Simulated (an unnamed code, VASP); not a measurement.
**SrFe2As2 in two plane-wave programs**

Aim: how closely do two programs agree when they are given the same cell, functional and k mesh? The cell is taken from a series of VASP runs on this material, whose earlier steps may have relaxed, scaled or displaced it; both programs get it as it stands. Other levels of theory on this material are compared in a session of their own.

Calculated with the unnamed code; plane waves, with VASP 6.6.1 beside it; single point at LDA, single point at PBE and single point at PBEsol, DFT+U, spin-orbit coupling.

## Step 1: The structure

Symmetry: Fmmm, No. 69, orthorhombic system. The conventional cell has a = 5.518 Å, b = 5.578 Å, c = 12.296 Å, α = 90.00°, β = 90.00°, γ = 90.00°. Nearest to Sr lie 8 As at 3.24 to 3.27 Å. Nearest to As lie 4 Fe at 2.39 Å and 4 Sr at 3.24 to 3.27 Å. Fe has 4 As at 2.39 Å nearest. Farther neighbours are not listed.

## Step 2: VASP: single point, LDA

A single point gives forces, pressure and levels at one fixed geometry, so differences don't come from the geometry; what else differs is listed under the comparison.

Lines of VASP's logs that name or quote its potential files are left out.

Input file INCAR:

```
SYSTEM = SrFe2As2
PREC = Accurate
ENCUT = 400
EDIFF = 1E-07
NELM = 200
ISMEAR = 1
SIGMA = 0.15
LREAL = .FALSE.
ALGO = Normal
GGA = CA
NBANDS = 26
ISPIN = 2
MAGMOM = 0 0 0 3.6 -3.6
LASPH = .TRUE.
LMAXMIX = 4
LORBIT = 11
LWAVE = .FALSE.
LCHARG = .FALSE.
KPAR = 8
```

Input file POSCAR:

```
SrFe2As2
1.0
    0.0000000000      2.7891500000      6.1482500000
    2.7587500000      0.0000000000      6.1482500000
    2.7587500000      2.7891500000      0.0000000000
Sr As Fe
1 2 2
Direct
    0.0000000000      0.0000000000      0.0000000000
    0.6388000000      0.6388000000      0.3612000000
    0.3612000000      0.3612000000      0.6388000000
    0.2500000000      0.2500000000      0.2500000000
    0.7500000000      0.7500000000      0.7500000000
```

Input file KPOINTS:

```
Automatic mesh
0
Gamma
8 8 8
0 0 0
```

The projector-augmented-wave data sets are Sr_sv, As and Fe (LDA family, release 64).

Command:

```
$ mpirun -np 8 vasp_std
```

Numbers of over 12 decimals in the logs are rounded to 6 here.

Log:

```text
[banner, memory and clock lines left out]
running    8 mpi-ranks, on    1 nodes
 distrk:  each k-point on    1 cores,    8 groups
 distr:  one band on    1 cores,    1 groups

 POSCAR found type information on POSCAR SrAsFe
 POSCAR found :  3 types and       5 ions
|                                                                             |
|           W    W    AA    RRRRR   N    N  II  N    N   GGGG   !!!           |
|           W    W   A  A   R    R  NN   N  II  NN   N  G    G  !!!           |
|           W    W  A    A  R    R  N N  N  II  N N  N  G       !!!           |
|           W WW W  AAAAAA  RRRRR   N  N N  II  N  N N  G  GGG   !            |
|           WW  WW  A    A  R   R   N   NN  II  N   NN  G    G                |
|           W    W  A    A  R    R  N    N  II  N    N   GGGG   !!!           |
|                                                                             |
|     For optimal performance we recommend to set                             |
|       NCORE = 2 up to number-of-cores-per-socket                            |
|     NCORE specifies how many cores store one orbital (NPAR=cpu/NCORE).      |
|     This setting can greatly improve the performance of VASP for DFT.       |
|     The default, NCORE=1 might be grossly inefficient on modern             |
|     multi-core architectures or massively parallel machines. Do your        |
|     Unfortunately you need to use the default for GW and RPA                |
|     calculations (for HF NCORE is supported but not extensively tested      |
|     yet).                                                                   |
|                                                                             |

 LDA part: xc-table for (Slater(with rela. corr.)+CA(PZ))
 , standard interpolation
 POSCAR, INCAR and KPOINTS ok, starting setup
 FFT: planning ... GRIDC
 FFT: planning ... GRID_SOFT
 FFT: planning ... GRID
 WAVECAR not read
 entering main loop
       N       E                     dE             d eps       ncg     rms          rms(c)
DAV:   1     0.247716948251E+03    0.24772E+03   -0.13059E+04  9880   0.115E+03
DAV:   2    -0.149168241265E+02   -0.26263E+03   -0.25192E+03  9884   0.308E+02
DAV:   3    -0.359391635088E+02   -0.21022E+02   -0.20344E+02 13080   0.956E+01
DAV:   4    -0.370743400679E+02   -0.11352E+01   -0.11242E+01 16638   0.214E+01
DAV:   5    -0.371151621780E+02   -0.40822E-01   -0.40760E-01 14858   0.314E+00    0.269E+01
DAV:   6    -0.474220451503E+02   -0.10307E+02   -0.90140E+01 14584   0.119E+02    0.421E+01
DAV:   7    -0.338246382088E+02    0.13597E+02   -0.50750E+01 13108   0.997E+01    0.785E+00
DAV:   8    -0.341870510966E+02   -0.36241E+00   -0.49937E+00 13606   0.111E+01    0.670E+00
DAV:   9    -0.340182906602E+02    0.16876E+00   -0.86074E-01 16284   0.908E+00    0.279E+00
DAV:  10    -0.340183515151E+02   -0.60855E-04   -0.54707E-02 13638   0.140E+00    0.164E+00
DAV:  11    -0.340175177689E+02    0.83375E-03   -0.49625E-03 15834   0.470E-01    0.485E-01
DAV:  12    -0.340169169811E+02    0.60079E-03   -0.31476E-03 15372   0.629E-01    0.245E-01
DAV:  13    -0.340167255420E+02    0.19144E-03   -0.23745E-04 11548   0.974E-02    0.139E-01
DAV:  14    -0.340166737632E+02    0.51779E-04   -0.11619E-04 12934   0.782E-02    0.578E-02
DAV:  15    -0.340166699836E+02    0.37796E-05   -0.38760E-05 14544   0.367E-02    0.303E-02
DAV:  16    -0.340166711449E+02   -0.11613E-05   -0.10321E-05 14978   0.281E-02    0.225E-02
DAV:  17    -0.340166735769E+02   -0.24320E-05   -0.96695E-06 15934   0.325E-02    0.168E-02
DAV:  18    -0.340166753131E+02   -0.17361E-05   -0.52168E-06 14618   0.253E-02    0.139E-02
DAV:  19    -0.340166770873E+02   -0.17742E-05   -0.85754E-06 15156   0.348E-02    0.107E-02
DAV:  20    -0.340166780775E+02   -0.99018E-06   -0.71036E-06 15368   0.300E-02    0.687E-03
DAV:  21    -0.340166786016E+02   -0.52412E-06   -0.76160E-06 15256   0.324E-02    0.247E-03
DAV:  22    -0.340166786907E+02   -0.89079E-07   -0.17087E-06 12038   0.138E-02    0.895E-04
DAV:  23    -0.340166786807E+02    0.99217E-08   -0.66490E-08  6622   0.211E-03
   1 F= -.34016679E+02 E0= -.34017902E+02  d E =0.367023E-02  mag=     0.0000
```

From OUTCAR (step 2):

```text
ion  position               nearest neighbor table
   1  0.000  0.000  0.000-   2 3.24   2 3.24   3 3.24   3 3.24   3 3.27   2 3.27   2 3.27   3 3.27
                             4 3.65   5 3.65   5 3.65   4 3.65   5 3.65   4 3.65   5 3.65   4 3.65
   2  0.639  0.639  0.361-   4 2.39   4 2.39   5 2.39   5 2.39   1 3.24   1 3.24   1 3.27   1 3.27

  LATTYP: Found a face centered orthorhombic cell.
 ALAT       =     5.5175000000
 B/A-ratio  =     1.0110194835
 C/A-ratio  =     2.2286361577

 Subroutine GETGRP returns: Found  8 space group operations
 (whereof  8 operations were pure point group operations)

The static configuration has the point symmetry D_2h.

 Found     95 irreducible k-points:

   k-points           NKPTS =     95   k-points in BZ     NKDIM =     95   number of bands    NBANDS=     26

   dimension x,y,z NGX =    48 NGY =   48 NGZ =   28
   dimension x,y,z NGXF=    96 NGYF=   96 NGZF=   56

   ENCUT  =  400.0 eV  29.40 Ry    5.42 a.u.  11.01 10.99  6.40*2*pi/ulx,y,z

   NELECT =      36.0000    total number of electrons

 k-points in reciprocal lattice and weights: Automatic mesh
   0.00000000  0.00000000  0.00000000       0.002
   0.12500000  0.00000000  0.00000000       0.016
   0.25000000  0.00000000  0.00000000       0.016
   0.37500000 -0.00000000  0.00000000       0.016
   0.50000000  0.00000000  0.00000000       0.008
   0.12500000  0.12500000  0.00000000       0.004
   0.25000000  0.12500000  0.00000000       0.016
   0.37500000  0.12500000  0.00000000       0.016
   0.50000000  0.12500000  0.00000000       0.016
[...]
-0.12500000  0.37500000  0.50000000       0.004
   0.00000000  0.50000000  0.50000000       0.002

 average (electrostatic) potential at core
       1 -36.3758       2 -52.8651       3 -52.8651       4 -44.5083       5 -44.5083

 E-fermi :   4.9024

 spin component 1
 k-point     1 :       0.0000    0.0000    0.0000
  band No.  band energies     occupation
    ...
     13       2.6297      1.00000
     14       3.6933      1.00000
     15       4.4534      1.00010
     16       4.8991      0.51845
     17       4.8992      0.51820
     18       4.9260      0.36877
     19       5.5942     -0.00000
     20       5.5974     -0.00000
     21       7.1690     -0.00000
     22       7.1960     -0.00000
    ...

 k-point     2 :       0.1250    0.0000    0.0000
  band No.  band energies     occupation
    ...
     14       3.7228      1.00000
     15       4.4227      1.00003
     16       4.6869      1.03036
     17       4.8035      0.94502
     18       4.8897      0.57133
     19       5.4839     -0.00000
     20       5.6709     -0.00000
     21       6.8220     -0.00000
     22       6.9456     -0.00000
     23       7.4974     -0.00000
    ...

 k-point     3 :       0.2500    0.0000    0.0000
  band No.  band energies     occupation
    ...
     14       3.7241      1.00000
     15       4.2482      1.00000
     16       4.4542      1.00010
     17       4.5430      1.00182
     18       4.7651      1.01398
     19       5.2175     -0.00570
     20       5.8744     -0.00000
     21       6.5793     -0.00000
     22       6.9971     -0.00000
     23       7.4844     -0.00000
    ...

 k-point     4 :       0.3750   -0.0000    0.0000
  band No.  band energies     occupation
    ...
     14       3.6553      1.00000
     15       3.9851      1.00000
     16       4.1781      1.00000
     17       4.2920      1.00000
     18       4.6129      1.00996
     19       5.2471     -0.00272
     20       5.9074     -0.00000
     21       6.4894     -0.00000
     22       6.6844     -0.00000
     23       7.8805     -0.00000
    ...

 k-point     5 :       0.5000    0.0000    0.0000
  band No.  band energies     occupation
    ...
     14       3.6675      1.00000
     15       3.7613      1.00000
     16       3.8563      1.00000
     17       4.2368      1.00000
     18       4.5246      1.00107
     19       5.4975     -0.00000
     20       5.8357     -0.00000
     21       6.0337     -0.00000
     22       6.9661     -0.00000
     23       7.7473     -0.00000
    ...

 k-point     6 :       0.1250    0.1250    0.0000
  band No.  band energies     occupation
    ...
     11       2.5894      1.00000
     12       2.5930      1.00000
     13       2.6301      1.00000
     14       3.6934      1.00000
     15       4.3883      1.00001
     16       4.9165      0.42066
     17       4.9190      0.40726
     18       4.9247      0.37565
     19       5.5972     -0.00000
     20       5.7146     -0.00000
    ...

  Total       -5.7470444     -6.4347854     -6.9687495      0.0000000      0.0000000      0.0000000
  in kB      -97.3171547   -108.9629659   -118.0048091      0.0000000      0.0000000      0.0000000
  external PRESSURE =    -108.0949766 kB  Pullay stress =       0.0000000 kB

  energy-cutoff  :      400.00
  volume of cell :       94.62
      direct lattice vectors                 reciprocal lattice vectors
     0.000000000  2.789150000  6.148250000    -0.181241504  0.179266085  0.081323954
     2.758750000  0.000000000  6.148250000     0.181241504 -0.179266085  0.081323954
     2.758750000  2.789150000  0.000000000     0.181241504  0.179266085 -0.081323954

 POSITION                                       TOTAL-FORCE (eV/Angst)
 -----------------------------------------------------------------------------------
      0.00000      0.00000      0.00000        -0.000000     -0.000000      0.000000
      2.75875      2.78915      7.85500        -0.000000     -0.000000      1.696781
      2.75875      2.78915      4.44150        -0.000000     -0.000000     -1.696781
      1.37938      1.39457      3.07412         0.000000     -0.000000      0.000000
      4.13813      4.18372      9.22237         0.000000      0.000000     -0.000000
 -----------------------------------------------------------------------------------
    total drift:                                0.000000     -0.000000      0.000000

  FREE ENERGIE OF THE ION-ELECTRON SYSTEM (eV)
  ---------------------------------------------------
  free  energy   TOTEN  =       -34.0166786807 eV

  energy  without entropy=      -34.0203489134  energy(sigma->0) =      -34.01790209

 total charge
# of ion       s       p       d       tot
------------------------------------------
    1        2.008   5.755   0.237   8.000
    2        1.215   1.576   0.064   2.855
    3        1.215   1.576   0.064   2.855
    4        0.384   0.445   6.415   7.244
    5        0.384   0.445   6.415   7.244
--------------------------------------------------
tot          5.207   9.796  13.195  28.198

 magnetization (x)
# of ion       s       p       d       tot
------------------------------------------
    1        0.000   0.000   0.000   0.000
    2        0.000   0.000   0.000   0.000
    3        0.000   0.000   0.000   0.000
    4        0.012   0.020   1.065   1.097
    5       -0.012  -0.020  -1.065  -1.097
--------------------------------------------------
tot          0.000   0.000   0.000   0.000

[... 1 further part left out ...]
```

The run ends at a pressure of -10.81 GPa, with forces up to 1.7 eV/Å.

(Part 1 of 3 ends here.)

[Lines on the potential files, build, host, timing and source positions are cut from VASP's logs without a mark.]

[Logs are printed without paths, hosts, clocks, repeated set-up lines and the standing remarks that a program may print on its own settings, such as how far it seeks lower states.]

[Hosts, paths, dates, database ids (printed as entryN), source tags and the programs' standing remarks are cut or masked in the printed files.]
